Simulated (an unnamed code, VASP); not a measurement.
# TiFe: VASP beside the unnamed code, part 2 of 2

One calculation is typed for both programs; each brings its own data sets and cutoff. How far apart do they land? The cell is taken from a series of VASP runs on this material, whose earlier steps may have relaxed, scaled or displaced it; both programs get it as it stands.

VASP 6.6.1 and the unnamed code.

So far: Set-up; VASP: relaxation of cell and atoms, PBE.

**3. The unnamed code: relaxation of cell and atoms, PBE**

Level of this step: the unnamed code beside VASP: Kohn-Sham DFT, plane waves, PBE (unnamed code).

The unnamed code runs on its default PAW (the set named soft_2) files.

The same cell, functional, mesh and smearing now go to the unnamed code, which takes its cutoff from its data sets.

Input file input.yaml:

```yaml
crystal:
  lattice:
    - [2.9498485182, 0.0, 0.0]
    - [0.0, 2.9498485182, 0.0]
    - [0.0, 0.0, 2.9498485182]
  atoms:
    - { symbol: Fe, position: [0.0, 0.0, 0.0], spin: 3.0 }
    - { symbol: Ti, position: [0.5, 0.5, 0.5], spin: 1.0 }
hamiltonian:
  xc: pbe
  pseudopotentials: { kind: paw }
magnetization:
  spin_polarized: true
kpoints:
  mp_grid: { grid: [16, 16, 16] }
scf:
  occupations: { method: methfessel_paxton, width: 0.15 }
relax:
  f_tol: 0.01
  max_steps: 60
  cell: { stress_tol: 0.05 }
output:
  forces: true
  stress: true
```

Started as:

```bash
dft run input.yaml --threads 4 --pin off --max-ram 9216MiB --backend cpu --events-out ev --progress --plain --runs-dir out
```

Numbers of over 12 decimals in the logs are rounded to 6 here.

Log:

```text
Engine: dft, aarch64-unknown-linux-gnu
Pseudopotentials: kind: paw
Pseudopotential: Fe, paw, valence charge 16, recommended cutoff 420 eV (normal), Fe.paw
Pseudopotential: Ti, paw, valence charge 12, recommended cutoff 420 eV (normal), Ti.paw
Functional definition: PBE
  parameter kappa = 0.804
  parameter beta = 0.066725
  exchange = pbe_x(kappa = kappa, mu = beta*pi^2/3)
  correlation = pbe_c(beta = beta)
Crystal: 2 atoms, lattice volume = 25.668 Å³
Basis set: ecut = 420 eV, 485 PW (Γ), exchange–correlation on 40×40×40 points (8 copies of the dense FFT grid, shifted against one another)
Bands: 20, of which v1, the nominal top of the filled ones, is band 14 counted from 1 (13 counted from 0)
Symmetry: 48 space group operations
Space group: Pm-3m (ITA 221), of the structure as read, at distance tolerance 2.9e-5 Å
Magnetic group: BNS 221.92 (UNI 1594), of the structure as read, at distance tolerance 2.9e-5 Å
k-points: 165 of 4096
Non-local potential: Fe, projectors of the file, l = 0: 3, l = 1: 2, l = 2: 3, l = 3: 1
Non-local potential: Ti, projectors of the file, l = 0: 3, l = 1: 2, l = 2: 3, l = 3: 1
PAW form: soft (Blöchl's): semilocal exchange-correlation on the pseudo side does not see the compensation charge
PAW one-centre angular grid: Fe, 590 points (default); XC on 64 Gauss nodes
PAW one-centre angular grid: Ti, 590 points (default); XC on 64 Gauss nodes
Initial density: superposition of atomic densities (chi_scale 0.1, normalization cell)
Starting moments: Σ|m| = 4 μB on 2 of 2 sites
Initial wavefunctions: pseudopotential atomic-orbital guess
Functional: x = pbe(κ = 0.804, μ = 0.219515), c = pbe(β = 0.066725)
SCF iter   1: F=—  HF=-6979.458046 eV  |F-HF|=—  |Δ(HF+E_count)|=         —  Δρ=1.01e-1 (↑1.01e-1 ↓3.84e-2)  dr2=1.83e0  dr2_m=8.33e-1  M=2.239 μB ∫|m|=2.393 μB  β_m=0.30  ethr=3.10e-3  ⟨swp⟩=4.1  Hψ=24093  notcnv=0
Mixer restart at iter 1: flushing history
preconditioner: auto → none  [metal: Δε(μ)=0.014 eV  Ē_g=5.849 eV  σ=0.150 eV  W_gap=0.05  n_scr=6 (ndim 8)  ℏωp=25.4 eV  f_vac=0.000  D(μ)=2.68/eV (n_scr^D=32)  sad-step TF]
SCF iter   2: F=—  HF=-6979.094232 eV  |F-HF|=—  |Δ(HF+E_count)|=   3.64e-1  Δρ=6.58e-2 (↑6.58e-2 ↓3.76e-2)  dr2=5.78e-1  dr2_m=5.56e-1  M=2.018 μB ∫|m|=2.309 μB  β_m=0.54  ethr=3.10e-3  ⟨swp⟩=2.5  Hψ=12142  notcnv=0  defer=198
SCF iter   3: F=—  HF=-6980.213134 eV  |F-HF|=—  |Δ(HF+E_count)|=    1.12e0  Δρ=6.92e-2 (↑6.92e-2 ↓3.78e-2)  dr2=1.19e0  dr2_m=4.18e-1  M=1.329 μB ∫|m|=2.297 μB  β_m=0.48  ethr=2.06e-3  ⟨swp⟩=3.2  Hψ=14379  notcnv=0  defer=198
SCF iter   4: F=—  HF=-6980.506403 eV  |F-HF|=—  |Δ(HF+E_count)|=   2.93e-1  Δρ=3.41e-2 (↑2.77e-2 ↓3.41e-2)  dr2=4.50e-2  dr2_m=2.13e-1  M=0.898 μB ∫|m|=2.308 μB  β_m=0.53  ethr=2.06e-3  ⟨swp⟩=2.8  Hψ=13105  notcnv=0  defer=247
SCF iter   5: F=—  HF=-6981.262880 eV  |F-HF|=—  |Δ(HF+E_count)|=         —  Δρ=9.68e-2 (↑9.68e-2 ↓8.65e-2)  dr2=2.87e-2  dr2_m=1.95e0  M=0.030 μB ∫|m|=0.922 μB  β_m=1.00  ethr=1.61e-4  ⟨swp⟩=2.1  Hψ=11366  notcnv=0  defer=250
Mixer restart at iter 5: flushing history
SCF iter   6: F=—  HF=-6981.045022 eV  |F-HF|=—  |Δ(HF+E_count)|=   2.18e-1  Δρ=3.62e-2 (↑9.66e-3 ↓3.62e-2)  dr2=4.57e-1  dr2_m=4.21e-2  M=0.039 μB ∫|m|=0.654 μB  β_m=0.68  ethr=1.79e-4  ⟨swp⟩=2.3  Hψ=14298  notcnv=0  defer=281
SCF iter   7: F=—  HF=-6981.335585 eV  |F-HF|=—  |Δ(HF+E_count)|=   2.91e-1  Δρ=7.82e-2 (↑7.82e-2 ↓4.15e-2)  dr2=3.14e0  dr2_m=8.11e-2  M=-0.009 μB ∫|m|=0.405 μB  β_m=0.34  ethr=1.79e-4  ⟨swp⟩=3.1  Hψ=16689  notcnv=0  defer=263  recentre
SCF iter   8: F=—  HF=-6981.010388 eV  |F-HF|=—  |Δ(HF+E_count)|=   3.25e-1  Δρ=2.19e-2 (↑7.56e-3 ↓2.19e-2)  dr2=4.75e-2  dr2_m=5.06e-2  M=0.021 μB ∫|m|=0.496 μB  β_m=0.16  ethr=1.79e-4  ⟨swp⟩=2.7  Hψ=15960  notcnv=0  defer=287
SCF iter   9: F=—  HF=-6981.007481 eV  |F-HF|=—  |Δ(HF+E_count)|=   2.91e-3  Δρ=1.20e-2 (↑1.10e-2 ↓1.20e-2)  dr2=5.87e-4  dr2_m=3.10e-2  M=0.011 μB ∫|m|=0.378 μB  β_m=0.17  ethr=1.70e-4  ⟨swp⟩=2.0  Hψ=10075  notcnv=0  defer=265
SCF iter  10: F=—  HF=-6981.011556 eV  |F-HF|=—  |Δ(HF+E_count)|=   4.08e-3  Δρ=6.49e-3 (↑5.26e-3 ↓6.49e-3)  dr2=6.13e-3  dr2_m=6.36e-3  M=0.004 μB ∫|m|=0.223 μB  β_m=0.81  ethr=2.10e-6  ⟨swp⟩=2.3  Hψ=11928  notcnv=0  defer=263
SCF iter  11: F=—  HF=-6981.010764 eV  |F-HF|=—  |Δ(HF+E_count)|=   7.92e-4  Δρ=8.04e-3 (↑8.04e-3 ↓6.79e-3)  dr2=1.19e-3  dr2_m=1.24e-2  M=-0.006 μB ∫|m|=0.181 μB  β_m=0.69  ethr=2.10e-6  ⟨swp⟩=3.0  Hψ=14142  notcnv=0  defer=264
SCF iter  12: F=—  HF=-6981.010566 eV  |F-HF|=—  |Δ(HF+E_count)|=   1.98e-4  Δρ=2.73e-3 (↑2.58e-3 ↓2.73e-3)  dr2=1.11e-4  dr2_m=1.60e-3  M=-0.002 μB ∫|m|=0.067 μB  β_m=0.84  ethr=2.10e-6  ⟨swp⟩=2.3  Hψ=12615  notcnv=0  defer=251
SCF iter  13: F=—  HF=-6981.010552 eV  |F-HF|=—  |Δ(HF+E_count)|=   1.40e-5  Δρ=6.37e-4 (↑6.37e-4 ↓4.92e-4)  dr2=2.13e-5  dr2_m=6.97e-5  M=-0.001 μB ∫|m|=0.015 μB  β_m=0.92  ethr=3.97e-7  ⟨swp⟩=2.0  Hψ=10679  notcnv=0  defer=245
SCF iter  14: F=—  HF=-6981.010550 eV  |F-HF|=—  |Δ(HF+E_count)|=   1.39e-6  Δρ=1.72e-4 (↑1.72e-4 ↓9.55e-5)  dr2=1.87e-6  dr2_m=4.04e-6  M=-0.000 μB ∫|m|=0.004 μB  β_m=0.96  ethr=7.59e-8  ⟨swp⟩=2.5  Hψ=10248  notcnv=0  defer=245
SCF iter  15: F=—  HF=-6981.007570 eV  |F-HF|=—  |Δ(HF+E_count)|=         —  Δρ=3.60e-4 (↑3.42e-4 ↓3.60e-4)  dr2=1.26e-4  dr2_m=2.28e-8  M=-0.000 μB ∫|m|=0.001 μB  β_m=0.96  ethr=6.68e-9  ⟨swp⟩=2.3  Hψ=9480  notcnv=0  defer=244
Mixer restart at iter 15: flushing history
iteration 15: the input's own smearing fills from here on; a Gaussian of 0.15 eV has filled iterations ahead of it
SCF iter  16: F=—  HF=-6981.009278 eV  |F-HF|=—  |Δ(HF+E_count)|=   1.71e-3  S|Δr|=    0.00e0  Δρ=5.38e-3 (↑5.38e-3 ↓5.37e-3)  dr2=3.19e-2  dr2_m=6.71e-9  M=-0.000 μB ∫|m|=0.001 μB  β_m=0.51  ethr=6.68e-9  ⟨swp⟩=3.1  Hψ=15924  notcnv=0  defer=247  recentre
SCF iter  17: F=—  HF=-6981.007564 eV  |F-HF|=—  |Δ(HF+E_count)|=   1.71e-3  S|Δr|=    0.00e0  Δρ=1.18e-4 (↑1.04e-4 ↓1.18e-4)  dr2=1.10e-5  dr2_m=1.50e-8  M=-0.000 μB ∫|m|=0.001 μB  β_m=0.64  ethr=6.68e-9  ⟨swp⟩=3.0  Hψ=16092  notcnv=0  defer=242
SCF iter  18: F=—  HF=-6981.007563 eV  |F-HF|=—  |Δ(HF+E_count)|=   5.14e-7  S|Δr|=    0.00e0  Δρ=1.13e-5 (↑1.13e-5 ↓2.79e-6)  dr2=4.09e-8  dr2_m=7.58e-9  M=-0.000 μB ∫|m|=0.000 μB  β_m=0.82  ethr=3.57e-10  ⟨swp⟩=3.0  Hψ=21196  notcnv=0
SCF iter  19: F=—  HF=-6981.007563 eV  |F-HF|=—  |Δ(HF+E_count)|=   2.25e-9  S|Δr|=    0.00e0  Δρ=5.82e-6 (↑3.84e-6 ↓5.82e-6)  dr2=5.76e-9  dr2_m=4.70e-9  M=-0.000 μB ∫|m|=0.000 μB  β_m=0.91  ethr=1.46e-10  ⟨swp⟩=3.0  Hψ=15487  notcnv=0
SCF iter  20: F=—  HF=-6981.007563 eV  |F-HF|=—  |Δ(HF+E_count)|=   7.03e-9  S|Δr|=    0.00e0  Δρ=5.93e-6 (↑5.01e-6 ↓5.93e-6)  dr2=1.75e-8  dr2_m=2.70e-9  M=-0.000 μB ∫|m|=0.000 μB  β_m=0.76  ethr=2.06e-11  ⟨swp⟩=3.1  Hψ=17249  notcnv=0
SCF iter  21: F=—  HF=-6981.007563 eV  |F-HF|=—  |Δ(HF+E_count)|=   2.53e-9  S|Δr|=    0.00e0  Δρ=1.61e-6 (↑6.84e-7 ↓1.61e-6)  dr2=9.57e-10  dr2_m=7.07e-11  M=-0.000 μB ∫|m|=0.000 μB  β_m=0.78  ethr=2.06e-11  ⟨swp⟩=3.0  Hψ=17211  notcnv=0
SCF iter  22: F=-6981.007563 eV  HF=-6981.007563 eV  |F-HF|=2.27e-11  |Δ(HF+E_count)|=  2.00e-11  S|Δr|=    0.00e0  Δρ=2.58e-7 (↑2.58e-7 ↓1.04e-7)  dr2=2.94e-11  dr2_m=2.57e-12  M=0.000 μB ∫|m|=0.000 μB  ethr=3.42e-12  ⟨swp⟩=2.2  Hψ=12645  notcnv=0
WARN: the starting moments were not kept: the SCF closed with an absolute magnetisation of 7.5e-6 μB, where they sum to 4 μB in size (2 sites). That is at most 0.1 of that sum. Measured as dr2_m measures the in/out step, that magnetisation stands 2.8e-11 eV from none, at or under the dr2_threshold of 1.0e-7 eV: it is no larger than a step whose dr2_m would equal this threshold. The system may hold no moment; this SCF [...]
SCF 1 converged in 22 iterations: F = -6981.007563 eV  dr2 = 2.94e-11
  greatest PAW one-centre occupation: 1.000 electrons in one spin orbital (limit 2), on the Fe atom at site 0 (counted from 0), in its partial waves of l = 0
relax step   1: F+E_penalty+E_count = -6981.00756308 eV  Δ(F+E_penalty+E_count) = +0.000e0 eV  max|allowed force component| = 2.551e-29 eV/Å  Δτ_max = 0.0000 Å  P = +0.802 GPa  Ω = 25.668 Å³  (22 SCF iters, dr2 threshold 1.00e-7 eV, accepted)
[...]
relax step   2: F+E_penalty+E_count = -6981.00779481 eV  Δ(F+E_penalty+E_count) = -2.317e-4 eV  max|allowed force component| = 7.428e-30 eV/Å  Δτ_max = 0.0000 Å  P = +0.033 GPa  Ω = 25.770 Å³  energy of the carried Pulay correction = -3.260e-5 eV  (10 SCF iters, dr2 threshold 2.00e-7 eV, accepted)
[...]
relax step   3: F+E_penalty+E_count = -6981.00782744 eV  Δ(F+E_penalty+E_count) = -3.263e-5 eV  max|allowed force component| = 2.728e-30 eV/Å  Δτ_max = 0.0000 Å  P = +0.034 GPa  Ω = 25.770 Å³  stress off target by 3.36e-2 GPa  SCF on the basis re-selected at this cell (its energy is not comparable with the rows above)  (6 SCF iters)
basis re-selected at this cell: Δ(F+E_penalty+E_count) = -3.263e-5 eV, ΔP = +0.001 GPa vs the last step (what re-selecting the basis moved, of the pressure what is left beyond the Pulay correction that the steps carried, after the strain that the cell walked since its last selection, with what the two solves' SCF thresholds leave and, on support functions, any second-order correction that the steps lacked; it is no m [...]
SCF converged after 6 iterations
Stability not checked: this state was not tested for a lower state beside it, because cold or Methfessel-Paxton smearing, or corrected tetrahedra, fill the levels in a way that the test cannot read (fill_not_monotonic; see scf.lower_state_search)
Magnetization: -0.0000 μB (14.0000 up, 14.0000 down)
Absolute magnetization: 0.0000 μB (∫|ρ↑−ρ↓|, with the PAW one-centre terms)
Spin contamination: 0.0000 ħ² per cell (⟨S²⟩ above its minimum at these occupations)
Per-site moments (μB) at R_I (Å): [(-4.467737158230307e-6, 1.055181), (2.9075810346647747e-6, 1.055181)]
Free energy (F): -6981.007827 eV
Harris-Foulkes:  -6981.007827 eV  (|F-HF|=7.28e-12)
Internal energy: -6981.008557 eV  (E = F + TS)
E sigma→0 (E₀):  -6981.008010 eV
Entropy (-TS):   0.000730 eV (0.365 meV/atom)
Fermi energy:    17.500025 eV
--- Per-component energies (eV) ---
  E_band       = -341.589210
  E_kinetic    = 629.897292
  E_local      = -2922.185982  (includes V_loc(G=0)·N_el)
  E_nonlocal   = 220.965267
  E_hartree    = 1237.237325
  E_xc         = -217.710191
  E_vxc        = -276.919149  (∫ρ·V_xc dr)
  E_paw        = -2412.198979  (= ΣΔE_a)
  E_vpaw       = -467.822426  (= ΣTr[D̂ρ^β])
  E_aug_tail   = 0.001072  (compensation charges beyond the density's cutoff)
  E_ewald      = -3517.014361
  E_smearing   = 0.000730  (= −TS)
  E_closure    = -0.000000  (closes the sum)
  Σ components = -6981.007827   (vs F -6981.007827, Δ=0.00e0)
--- Forces (eV/Å), atoms counted from 1 ---
  atom   1  Fe    -0.00000000     0.00000000     0.00000000
  atom   2  Ti    -0.00000000    -0.00000000     0.00000000
  max |Σ_I F_I| component: 5.06e-30 eV/Å
--- Stress (GPa, compression-positive) ---
        0.033611      -0.000000      -0.000000
       -0.000000       0.033611      -0.000000
       -0.000000      -0.000000       0.033611
  P = ⅓ Tr σ = 0.0336 GPa (0.336 kbar)
--- Relaxed structure (2 steps of the walk, 2 accepted, 1 SCFs on fresh bases) ---
  F+E_penalty+E_count = -6981.00782744 eV   max|allowed force component| = 2.728e-30 eV/Å   (the final SCF, on the basis selected at the relaxed cell)
  cell:  # Å, volume = 25.7702 Å³
    - [2.953742, 0, 0]
    - [0, 2.953742, 0]
    - [0, 0, 2.953742]
  atoms:
    - { symbol: Fe, position: [0, 0, 0.0] }
    - { symbol: Ti, position: [0.5, 0.5, 0.5] }
```

Wall time 11 s (4 threads of Arm Neoverse V1, shared host); peak memory 0.46 GiB; 41 s of CPU time.

**4. Comparison**

Known differences besides the potentials themselves: both relaxations stop at a tolerance, which leaves soft axes loose, and VASP keeps its plane-wave basis; the data sets hold 28 valence electrons in the unnamed code (default PAW (the set named soft_2) files) and 20 in VASP; the cutoff is 420 eV in the unnamed code and 450 eV in VASP; the unnamed code adds a Pulay correction to the stress that steers its cell, VASP none. Total energies have different zeros and are not compared.

Both answers:

```csv
quantity,unnamed code,VASP,difference
volume (Å³),25.77,25.67,+0.40 %
"edge a after relaxation, in the typed setting (Å)",2.954,2.950,+0.13 %
```

The walks stopped with 0.03 GPa left in the unnamed code and 0.01 GPa in VASP; each walk ends within a tolerance, so the volume difference is uncertain by about these residues over the bulk modulus, most in soft cells.

**5. Summary of results**

```yaml
difference_in_volume_relaxation_of_cell_and_atoms_pbe: 0.40 %
```

**Reading.** The difference in volume is 0.40 % (relaxation of cell and atoms, PBE), within the 1.2 % picked in this series as the mark of a large difference, as far as the stopping tolerances let one tell. How closely two codes agree says nothing of how well the functional describes the real material.

[Lines on the potential files, build, host, timing and source positions are cut from VASP's logs without a mark.]

[Logs are printed without paths, hosts, clocks, repeated set-up lines and the standing remarks that a program may print on its own settings, such as how far it seeks lower states.]

[Hosts, paths, dates, database ids (printed as entryN), source tags and the programs' standing remarks are cut or masked in the printed files.]
